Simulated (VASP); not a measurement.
# NbAl3 (I4/mmm) in VASP: a series of runs

NbAl3 is run at these levels: r2SCAN+D4; tasks: single point.

Program: VASP 6.6.1. These are calculated values, not measurements. Logs are shortened: lines on timing, memory, paths and dates and some standing lists are left out, and cuts for length are marked.

## (1) The cell of the first run

The structure is tetragonal, space group I4/mmm (No. 139). The conventional cell has a = 3.834 Å, b = 3.834 Å, c = 8.585 Å, α = 90.00°, β = 90.00°, γ = 90.00°. Within 3.6 Å of Al (site symmetry 4/mmm) lie 4 Nb at 2.71 Å and 8 Al at 2.88 Å. Al (site symmetry -4m2) has 8 Al at 2.71 to 2.88 Å and 4 Nb at 2.88 Å within 3.6 Å. Within 3.6 Å of Nb (site symmetry 4/mmm) lie 12 Al at 2.71 to 2.88 Å.

## (2) Single point, r2SCAN+D4

POSCAR reads:

```
NbAl3
1.0
   -1.9169829200      1.9169829200      4.2924503500
    1.9169829200     -1.9169829200      4.2924503500
    1.9169829200      1.9169829200     -4.2924503500
Al Nb
3 1
Direct
    0.5000000000      0.5000000000      0.0000000000
    0.7500000006      0.2500000006      0.5000000000
    0.2500000006      0.7500000006      0.5000000000
    0.0000000000      0.0000000000      0.0000000000
```

INCAR.step1 reads:

```
ALGO     = Normal         # electronic algorithm
EDIFF    = 1E-5           # SCF threshold, eV
ENCUT    = 550            # plane-wave cutoff, eV
GGA      = PE             # functional
GGA_COMPAT= F            
ISMEAR   = 1              # smearing method
LASPH    = T              # aspherical terms in the spheres
LCHARG   = F              # write CHGCAR
LREAL    = F              # projectors in reciprocal space
LWAVE    = T              # write WAVECAR
NBANDS   = 19             # bands
NELM     = 120            # most SCF steps
PREC     = Accurate       # precision mode
SIGMA    = 0.05           # smearing width, eV
```

INCAR.step2 reads:

```
ALGO     = Normal         # electronic algorithm
EDIFF    = 1E-6           # SCF threshold, eV
ENCUT    = 550            # plane-wave cutoff, eV
GGA_COMPAT= F            
ISIF     = 2              # what is computed and relaxed
ISMEAR   = 1              # smearing method
ISTART   = 1            
IVDW     = 13             # dispersion correction
LASPH    = T              # aspherical terms in the spheres
LCHARG   = F              # write CHGCAR
LMIXTAU  = T            
LREAL    = F              # projectors in reciprocal space
LWAVE    = F              # write WAVECAR
METAGGA  = R2SCAN         # meta-GGA
NBANDS   = 19             # bands
NELM     = 120            # most SCF steps
PREC     = Accurate       # precision mode
SIGMA    = 0.05           # smearing width, eV
VDW_A1   = 0.51559235   
VDW_A2   = 5.77342911   
VDW_S6   = 1.0          
VDW_S8   = 0.6018749
```

KPOINTS reads:

```
k-points
0
Gamma
  10 10 10
```

Potentials or basis: VASP PAW PBE potentials, release 64 (Al, Nb_sv).

On the command line:

```bash
$ cat potpaw_PBE.64/Al/POTCAR potpaw_PBE.64/Nb_sv/POTCAR > POTCAR
$ cp INCAR.step1 INCAR
$ mpirun -np 1 vasp_std > vasp.out
$ cp INCAR.step2 INCAR
$ mpirun -np 1 vasp_std > vasp.out
```

OUTCAR:

```text
EDIFF = 1E-6
   ENCUT = 550
   ISIF = 2
   ISMEAR = 1
   ISTART = 1
   IVDW = 13
   LASPH = T
   LREAL = F
   METAGGA = R2SCAN
   NELM = 120
   PREC = Accurate

 ion  position               nearest neighbor table
   1  0.500  0.500  0.000-   4 2.71   4 2.71   4 2.71   4 2.71   3 2.88   2 2.88   2 2.88   3 2.88
                             3 2.88   2 2.88   3 2.88   2 2.88
   2  0.750  0.250  0.500-   3 2.71   3 2.71   3 2.71   3 2.71   4 2.88   1 2.88   1 2.88   4 2.88
                             1 2.88   4 2.88   4 2.88   1 2.88
   3  0.250  0.750  0.500-   2 2.71   2 2.71   2 2.71   2 2.71   4 2.88   1 2.88   4 2.88   1 2.88
                             4 2.88   4 2.88   1 2.88   1 2.88
   4  0.000  0.000  0.000-   1 2.71   1 2.71   1 2.71   1 2.71   3 2.88   2 2.88   3 2.88   2 2.88
                             2 2.88   2 2.88   3 2.88   3 2.88

  LATTYP: Found a body centered tetragonal cell.
 ALAT       =     3.8339658400
 C/A-ratio  =     2.2391698461

  Lattice vectors:

 A1 = (  -1.9169829200,   1.9169829200,   4.2924503500)
 A2 = (   1.9169829200,  -1.9169829200,   4.2924503500)
 A3 = (   1.9169829200,   1.9169829200,  -4.2924503500)

Analysis of symmetry for initial positions (statically):
=====================================================================
 Subroutine PRICEL returns:
 Original cell was already a primitive cell.

 Routine SETGRP: Setting up the symmetry group for a
 body centered tetragonal supercell.

 Subroutine GETGRP returns: Found 16 space group operations
 (whereof 16 operations were pure point group operations)
 out of a pool of 16 trial point group operations.

The static configuration has the point symmetry D_4h.

Analysis of symmetry for dynamics (positions and initial velocities):
=====================================================================
 Subroutine PRICEL returns:
 Original cell was already a primitive cell.

 Routine SETGRP: Setting up the symmetry group for a
 body centered tetragonal supercell.

 Subroutine GETGRP returns: Found 16 space group operations
 (whereof 16 operations were pure point group operations)
 out of a pool of 16 trial point group operations.

The dynamic configuration has the point symmetry D_4h.

 Subroutine INISYM returns: Found 16 space group operations
 (whereof 16 operations are pure point group operations),
 and found     1 'primitive' translations

[... 99 lines left out ...]
   LREAL  =      F    real-space projection
   EDIFFG = 0.1E-04   stopping-criterion for IOM
   NSW    =      0    number of steps for IOM
   IBRION =     -1    ionic relax: 0-MD 1-quasi-New 2-CG
   NFREE  =      0    steps in history (QN), initial steepest desc. (CG)
   ISIF   =      2    stress and relaxation
   ISYM   =      2    0-nonsym 1-usesym 2-fastsym
   POTIM  = 0.5000    time-step for ionic-motion
   TEBEG  =    0.0;   TEEND  =   0.0 temperature during run
   PSTRESS=    0.0 pullay stress
   NELECT =      22.0000    total number of electrons
   NUPDOWN=      -1.0000    fix difference up-down
   EMIN   =  10.00;   EMAX   =-10.00  energy-range for DOS
   EFERMI =   0.00;   METHOD = LEGACY
   ISMEAR =     1;   SIGMA  =   0.05  broadening in eV -4-tet -1-fermi 0-gaus
   EFERMI_NEDOS =   21; number of points for ismear=-14 and -15
   IALGO  =     38    algorithm
   IMIX   =      4    mixing-type and parameters
     AMIX     =   0.40;   BMIX     =  1.00
     AMIX_MAG =   1.60;   BMIX_MAG =  1.00
  volume/ion in A,a.u.               =      15.77       106.45
  Fermi-wavevector in a.u.,A,eV,Ry     =   1.152255  2.177446 18.064330  1.327691
  Thomas-Fermi vector in A             =   2.288907
   LORBIT       =      0    0 simple, 1 ext, 2 COOP (PROOUT), +10 PAW based schemes
   METAGGA = R2SCAN    functional components
   LHFCALC =     F    Hartree Fock is set to
   AEXX    =    0.0000 exact exchange contribution
   IVDW    =    13    specifies the selected vdW correction
   LEPSILON=     F    determine dielectric tensor
   LRPA    =     F    only Hartree local field effects (RPA)
 non-spin polarized calculation
 Methfessel and Paxton  Order N= 1 SIGMA  =   0.05
  energy-cutoff  :      550.00
  volume of cell :       63.10
 maximum number of plane-waves:      1865
   NGX = 19   NGY = 19   NGZ = 19

 number of electron      22.0000000 magnetization

 Free energy of the ion-electron system (eV)
  ---------------------------------------------------
  ext. energy  EPLUGINS =         0.00000000
  ---------------------------------------------------
  free energy    TOTEN  =       -46.98921737 eV

  energy without entropy =      -46.98925105  energy(sigma->0) =      -46.98922860

 E-fermi :   9.4949     XC(G=0): -11.9096

 val. band max:        9.4917986411   @ k =  -0.4000   0.5000   0.4000
 cond. band min:       9.5530133807   @ k =   0.0000   0.0000   0.0000
 fundamental gap:      0.0612147396
 Fermi energy:         9.4949277762

 k-point     1 :       0.0000    0.0000    0.0000
  band No.  band energies     occupation
      1     -46.7761      2.00000
      2     -22.2487      2.00000
      3     -22.2487      2.00000
      4     -22.1048      2.00000
      5      -1.4981      2.00000
      6       5.6153      2.00000
[... 505 lines left out ...]
      6       2.9954      2.00000
[... 11 lines left out ...]
     18      16.2825      0.00000
     19      17.6524      0.00000

 [... further k-points ...]

------------------------ aborting loop because EDIFF is reached ----------------------------------------

  DFT-D4 for vdW energy calculation

  Edisp (eV):   -0.49156

  FORCE on cell =-STRESS in cart. coord.  units (eV):
  Direction    XX          YY          ZZ          XY          YZ          ZX
  --------------------------------------------------------------------------------------
  -------------------------------------------------------------------------------------
  Total      -0.60377    -0.60377    -0.68034     0.00000     0.00000     0.00000
  in kB     -15.33144   -15.33144   -17.27576     0.00000     0.00000     0.00000
  external pressure =      -15.98 kB  Pullay stress =        0.00 kB

 VOLUME and BASIS-vectors are now :
 -----------------------------------------------------------------------------
  energy-cutoff  :      550.00
  volume of cell :       63.10
      direct lattice vectors                 reciprocal lattice vectors
    -1.916982920  1.916982920  4.292450350     0.000000000  0.260826528  0.116483584
     1.916982920 -1.916982920  4.292450350     0.260826528  0.000000000  0.116483584
     1.916982920  1.916982920 -4.292450350     0.260826528  0.260826528  0.000000000

 POSITION                                       TOTAL-FORCE (eV/Angst)
 -----------------------------------------------------------------------------------
      0.00000      0.00000      4.29245        -0.000000      0.000000     -0.000000
     -0.00000      1.91698      2.14623        -0.000000      0.000000      0.000000
      1.91698     -0.00000      2.14623         0.000000     -0.000000      0.000000
      0.00000      0.00000      0.00000        -0.000000      0.000000      0.000000
 -----------------------------------------------------------------------------------
    total drift:                                0.000000      0.000000      0.000001

  FREE ENERGIE OF THE ION-ELECTRON SYSTEM (eV)
  ---------------------------------------------------
  free  energy   TOTEN  =       -47.4807805231 eV

  energy  without entropy=      -47.4808142014  energy(sigma->0) =      -47.48079175
```

It took 11 min on 1 thread of Intel Xeon 8481C, shared host; peak memory 0.34 GiB.

What came out:

* Free energy: -47.4808 eV
* Pressure: -1.6 GPa
* Band gap on the k mesh: zero (bands 11 and 12 overlap by 0.25 eV)
* Dispersion energy per atom: -0.123 eV

Stress tensor (GPa, compression positive):
```
-1.53  0.00  0.00
 0.00 -1.53  0.00
 0.00  0.00 -1.73
```

Levels at points of the mesh, in eV from the Fermi level:
```
           k point  band 8  band 9  band 10  band 11  band 12  band 13  band 14  band 15
(0.00, 0.00, 0.00)   -2.69   -2.19    -2.19     0.06     1.70     1.70     2.29     2.32
(0.50, 0.00, 0.00)   -3.14   -2.25    -1.25    -0.32     1.90     1.94     2.99     3.11
(0.50, 0.50, 0.00)   -4.29   -2.97    -2.89    -2.15     1.87     2.14     2.81     3.19
(0.50, 0.50, 0.50)   -1.17   -1.17    -1.00    -0.07    -0.07     0.23     3.28     5.74
```

Caveat: the PAW data sets were made with another functional, which shifts forces and pressure a little.

## (3) Single point, r2SCAN+D4

POSCAR is that of step 2.

INCAR.step1 reads:

```
ALGO = Normal
EDIFF = 1E-5
ENCUT = 550
GGA = PE
GGA_COMPAT = F
ISMEAR = 1
LASPH = T
LCHARG = F
LREAL = F
LWAVE = T
NBANDS = 19
NELM = 120
PREC = Accurate
SIGMA = 0.05
```

INCAR.step2 reads:

```
ALGO = Normal
EDIFF = 1E-6
ENCUT = 550
GGA_COMPAT = F
ISIF = 2
ISMEAR = 1
ISTART = 1
IVDW = 13
LASPH = T
LCHARG = F
LMIXTAU = T
LREAL = F
LWAVE = F
METAGGA = R2SCAN
NBANDS = 19
NELM = 120
PREC = Accurate
SIGMA = 0.05
VDW_A1 = 0.51559235
VDW_A2 = 5.77342911
VDW_S6 = 1.0
VDW_S8 = 0.6018749
```

KPOINTS reads:

```
k-points
0
Gamma
  8 8 8
```

Potentials or basis: VASP PAW PBE potentials, release 64 (Al, Nb_sv).

On the command line:

```bash
$ cat potpaw_PBE.64/Al/POTCAR potpaw_PBE.64/Nb_sv/POTCAR > POTCAR
$ cp INCAR.step1 INCAR
$ mpirun -np 1 vasp_std > vasp.out
$ cp INCAR.step2 INCAR
$ mpirun -np 1 vasp_std > vasp.out
```

OUTCAR:

```text
EDIFF = 1E-6
   ENCUT = 550
   ISIF = 2
   ISMEAR = 1
   ISTART = 1
   IVDW = 13
   LASPH = T
   LREAL = F
   METAGGA = R2SCAN
   NELM = 120
   PREC = Accurate

 ion  position               nearest neighbor table
   1  0.500  0.500  0.000-   4 2.71   4 2.71   4 2.71   4 2.71   3 2.88   2 2.88   2 2.88   3 2.88
                             3 2.88   2 2.88   3 2.88   2 2.88
   2  0.750  0.250  0.500-   3 2.71   3 2.71   3 2.71   3 2.71   4 2.88   1 2.88   1 2.88   4 2.88
                             1 2.88   4 2.88   4 2.88   1 2.88
   3  0.250  0.750  0.500-   2 2.71   2 2.71   2 2.71   2 2.71   4 2.88   1 2.88   4 2.88   1 2.88
                             4 2.88   4 2.88   1 2.88   1 2.88
   4  0.000  0.000  0.000-   1 2.71   1 2.71   1 2.71   1 2.71   3 2.88   2 2.88   3 2.88   2 2.88
                             2 2.88   2 2.88   3 2.88   3 2.88

  LATTYP: Found a body centered tetragonal cell.
 ALAT       =     3.8339658400
 C/A-ratio  =     2.2391698461

  Lattice vectors:

 A1 = (  -1.9169829200,   1.9169829200,   4.2924503500)
 A2 = (   1.9169829200,  -1.9169829200,   4.2924503500)
 A3 = (   1.9169829200,   1.9169829200,  -4.2924503500)

[... 179 lines left out ...]

 val. band max:        9.5781776008   @ k =  -0.1250  -0.1250   0.1250
 cond. band min:       9.6196643153   @ k =  -0.3750   0.5000   0.3750
 fundamental gap:      0.0414867146
 Fermi energy:         9.5798191993

 k-point     1 :       0.0000    0.0000    0.0000
  band No.  band energies     occupation
      1     -46.7759      2.00000
      2     -22.2480      2.00000
      3     -22.2480      2.00000
      4     -22.1057      2.00000
      5      -1.4981      2.00000
      6       5.6153      2.00000
[... 505 lines left out ...]
      6       2.3798      2.00000
[... 11 lines left out ...]
     18      15.8765      0.00000
     19      17.7732      0.00000

 [... further k-points ...]

------------------------ aborting loop because EDIFF is reached ----------------------------------------

  DFT-D4 for vdW energy calculation

  Edisp (eV):   -0.49156

  FORCE on cell =-STRESS in cart. coord.  units (eV):
  Direction    XX          YY          ZZ          XY          YZ          ZX
  --------------------------------------------------------------------------------------
  -------------------------------------------------------------------------------------
  Total      -0.59900    -0.59900    -0.70247     0.00000     0.00000    -0.00000
  in kB     -15.21014   -15.21014   -17.83761     0.00000     0.00000    -0.00000
  external pressure =      -16.09 kB  Pullay stress =        0.00 kB

 VOLUME and BASIS-vectors are now :
 -----------------------------------------------------------------------------
  energy-cutoff  :      550.00
  volume of cell :       63.10
      direct lattice vectors                 reciprocal lattice vectors
    -1.916982920  1.916982920  4.292450350     0.000000000  0.260826528  0.116483584
     1.916982920 -1.916982920  4.292450350     0.260826528  0.000000000  0.116483584
     1.916982920  1.916982920 -4.292450350     0.260826528  0.260826528  0.000000000

 POSITION                                       TOTAL-FORCE (eV/Angst)
 -----------------------------------------------------------------------------------
      0.00000      0.00000      4.29245         0.000000     -0.000000     -0.000000
     -0.00000      1.91698      2.14623        -0.000000     -0.000000     -0.000000
      1.91698     -0.00000      2.14623        -0.000000      0.000000     -0.000000
      0.00000      0.00000      0.00000         0.000000      0.000000      0.000000
 -----------------------------------------------------------------------------------
    total drift:                                0.000000      0.000000      0.000001

  FREE ENERGIE OF THE ION-ELECTRON SYSTEM (eV)
  ---------------------------------------------------
  free  energy   TOTEN  =       -47.4821262438 eV

  energy  without entropy=      -47.4821410402  energy(sigma->0) =      -47.48213118
```

OSZICAR.step1:

```text
N       E                     dE             d eps       ncg     rms          rms(c)
DAV:   1     0.130229452695E+03    0.13023E+03   -0.10591E+04  2242   0.110E+03
DAV:   2    -0.162036095456E+02   -0.14643E+03   -0.14202E+03  2910   0.318E+02
DAV:   3    -0.236355367288E+02   -0.74319E+01   -0.73071E+01  3814   0.564E+01
DAV:   4    -0.238792867542E+02   -0.24375E+00   -0.24310E+00  2938   0.969E+00
DAV:   5    -0.238896538669E+02   -0.10367E-01   -0.10362E-01  3667   0.209E+00    0.807E+00
DAV:   6    -0.232502737752E+02    0.63938E+00   -0.38064E+00  3499   0.131E+01    0.280E+00
DAV:   7    -0.231708684183E+02    0.79405E-01   -0.39385E-01  3137   0.378E+00    0.181E+00
DAV:   8    -0.231446522952E+02    0.26216E-01   -0.47379E-02  3358   0.192E+00    0.355E-01
DAV:   9    -0.231443896511E+02    0.26264E-03   -0.47734E-03  3394   0.482E-01    0.208E-01
DAV:  10    -0.231443464050E+02    0.43246E-04   -0.46753E-04  3262   0.195E-01    0.444E-02
DAV:  11    -0.231443446524E+02    0.17526E-05   -0.20941E-05  2224   0.472E-02
   1 F= -.23144345E+02 E0= -.23144309E+02  d E =-.106259E-03
```

Run time: 9.4 min. Hardware: 1 thread of Intel Xeon (Emerald Rapids), shared host; peak memory 0.3 GiB.

Results:

| Quantity | Value |
| --- | --- |
| Free energy | -47.4821 eV |
| Pressure | -1.6 GPa |
| Band gap on the k mesh | zero (bands 11 and 12 overlap by 0.28 eV) |
| Dispersion energy per atom | -0.123 eV |

Levels at points of the mesh, in eV from the Fermi level:
```
           k point  band 7  band 8  band 9  band 10  band 11  band 12  band 13  band 14  band 15  band 16
(0.00, 0.00, 0.00)   -3.10   -2.78   -2.28    -2.28    -0.03     1.61     1.61     2.20     2.23     4.70
(0.50, 0.00, 0.00)   -4.69   -3.23   -2.33    -1.33    -0.40     1.81     1.86     2.90     3.02     4.30
(0.50, 0.50, 0.00)   -5.42   -4.37   -3.06    -2.97    -2.24     1.78     2.06     2.73     3.11     3.22
(0.50, 0.50, 0.50)   -3.31   -1.26   -1.26    -1.08    -0.16    -0.16     0.15     3.20     5.66     5.95
```

Caveat: the PAW data sets were made with another functional, which shifts forces and pressure a little.

The gap in the log of VASP goes by the Fermi energy; the results here count the filled bands.